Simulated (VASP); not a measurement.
A run of VASP 6.6.1:

File POSCAR:

```
BiClO
1.0
    3.8855100000      0.0000000000      0.0000000000
    0.0000000000      3.8855100000      0.0000000000
    0.0000000000      0.0000000000      7.3489000000
Bi Cl O
2 2 2
Direct
    0.0000000000      0.5000000000      0.6709600000
    0.5000000000      0.0000000000      0.3290400000
    0.5000000000      0.0000000000      0.8528000000
    0.0000000000      0.5000000000      0.1472000000
    0.5000000000      0.5000000000      0.5000000000
    0.0000000000      0.0000000000      0.5000000000
```

Contents of INCAR.step1:

```
SYSTEM = BiClO
ALGO = Normal
EDIFF = 1E-5
ENCUT = 520
GGA = PE
ISIF = 2
ISMEAR = 0
KPAR = 4
LASPH = .TRUE.
LCHARG = .FALSE.
LREAL = .FALSE.
LWAVE = .TRUE.
NELM = 100
PREC = Accurate
SIGMA = 0.02
```

The input INCAR.step2:

```
SYSTEM = BiClO
ALGO = Normal
EDIFF = 1E-6
ENCUT = 520
GGA = PE
HFSCREEN = 0.2
ISIF = 2
ISMEAR = 0
ISTART = 1
KPAR = 4
LASPH = .TRUE.
LCHARG = .FALSE.
LHFCALC = .TRUE.
LREAL = .FALSE.
LWAVE = .FALSE.
NELM = 100
PREC = Accurate
PRECFOCK = Fast
SIGMA = 0.02
```

File KPOINTS:

```
k-points
0
G
  4 4 2
  0 0 0
```

File KPOINTS_OPT:

```
path GXMGZRAZ,XR,MA
10
line-mode
reciprocal
 0.0000000000  0.0000000000  0.0000000000  G
 0.0000000000  0.5000000000  0.0000000000  X

 0.0000000000  0.5000000000  0.0000000000  X
 0.5000000000  0.5000000000  0.0000000000  M

 0.5000000000  0.5000000000  0.0000000000  M
 0.0000000000  0.0000000000  0.0000000000  G

 0.0000000000  0.0000000000  0.0000000000  G
 0.0000000000  0.0000000000  0.5000000000  Z

 0.0000000000  0.0000000000  0.5000000000  Z
 0.0000000000  0.5000000000  0.5000000000  R

 0.0000000000  0.5000000000  0.5000000000  R
 0.5000000000  0.5000000000  0.5000000000  A

 0.5000000000  0.5000000000  0.5000000000  A
 0.0000000000  0.0000000000  0.5000000000  Z

 0.0000000000  0.5000000000  0.0000000000  X
 0.0000000000  0.5000000000  0.5000000000  R

 0.5000000000  0.5000000000  0.0000000000  M
 0.5000000000  0.5000000000  0.5000000000  A
```

Potentials or basis: VASP PAW PBE potentials, release 64 (Bi_d, Cl, O).

Launch:

```sh
$ cat potpaw_PBE.64/Bi_d/POTCAR potpaw_PBE.64/Cl/POTCAR potpaw_PBE.64/O/POTCAR > POTCAR
$ cp INCAR.step1 INCAR
$ mpirun -np 4 vasp_std > vasp.out
$ cp INCAR.step2 INCAR
$ mpirun -np 4 vasp_std > vasp.out
```

Hardware: 4 MPI ranks on Intel(R) Xeon(R) Platinum 8259CL CPU @ 2.50GHz (Skylake/Cascade Lake) (shared host).

**Question.** Estimate the wall time of this run.

**Answer.** Wall time 43 min on 4 MPI ranks on Intel(R) Xeon(R) Platinum 8259CL CPU @ 2.50GHz (Skylake/Cascade Lake), on a shared host, peak memory 0.42 GiB a rank. Counts: scf iterations 89, k points 12.
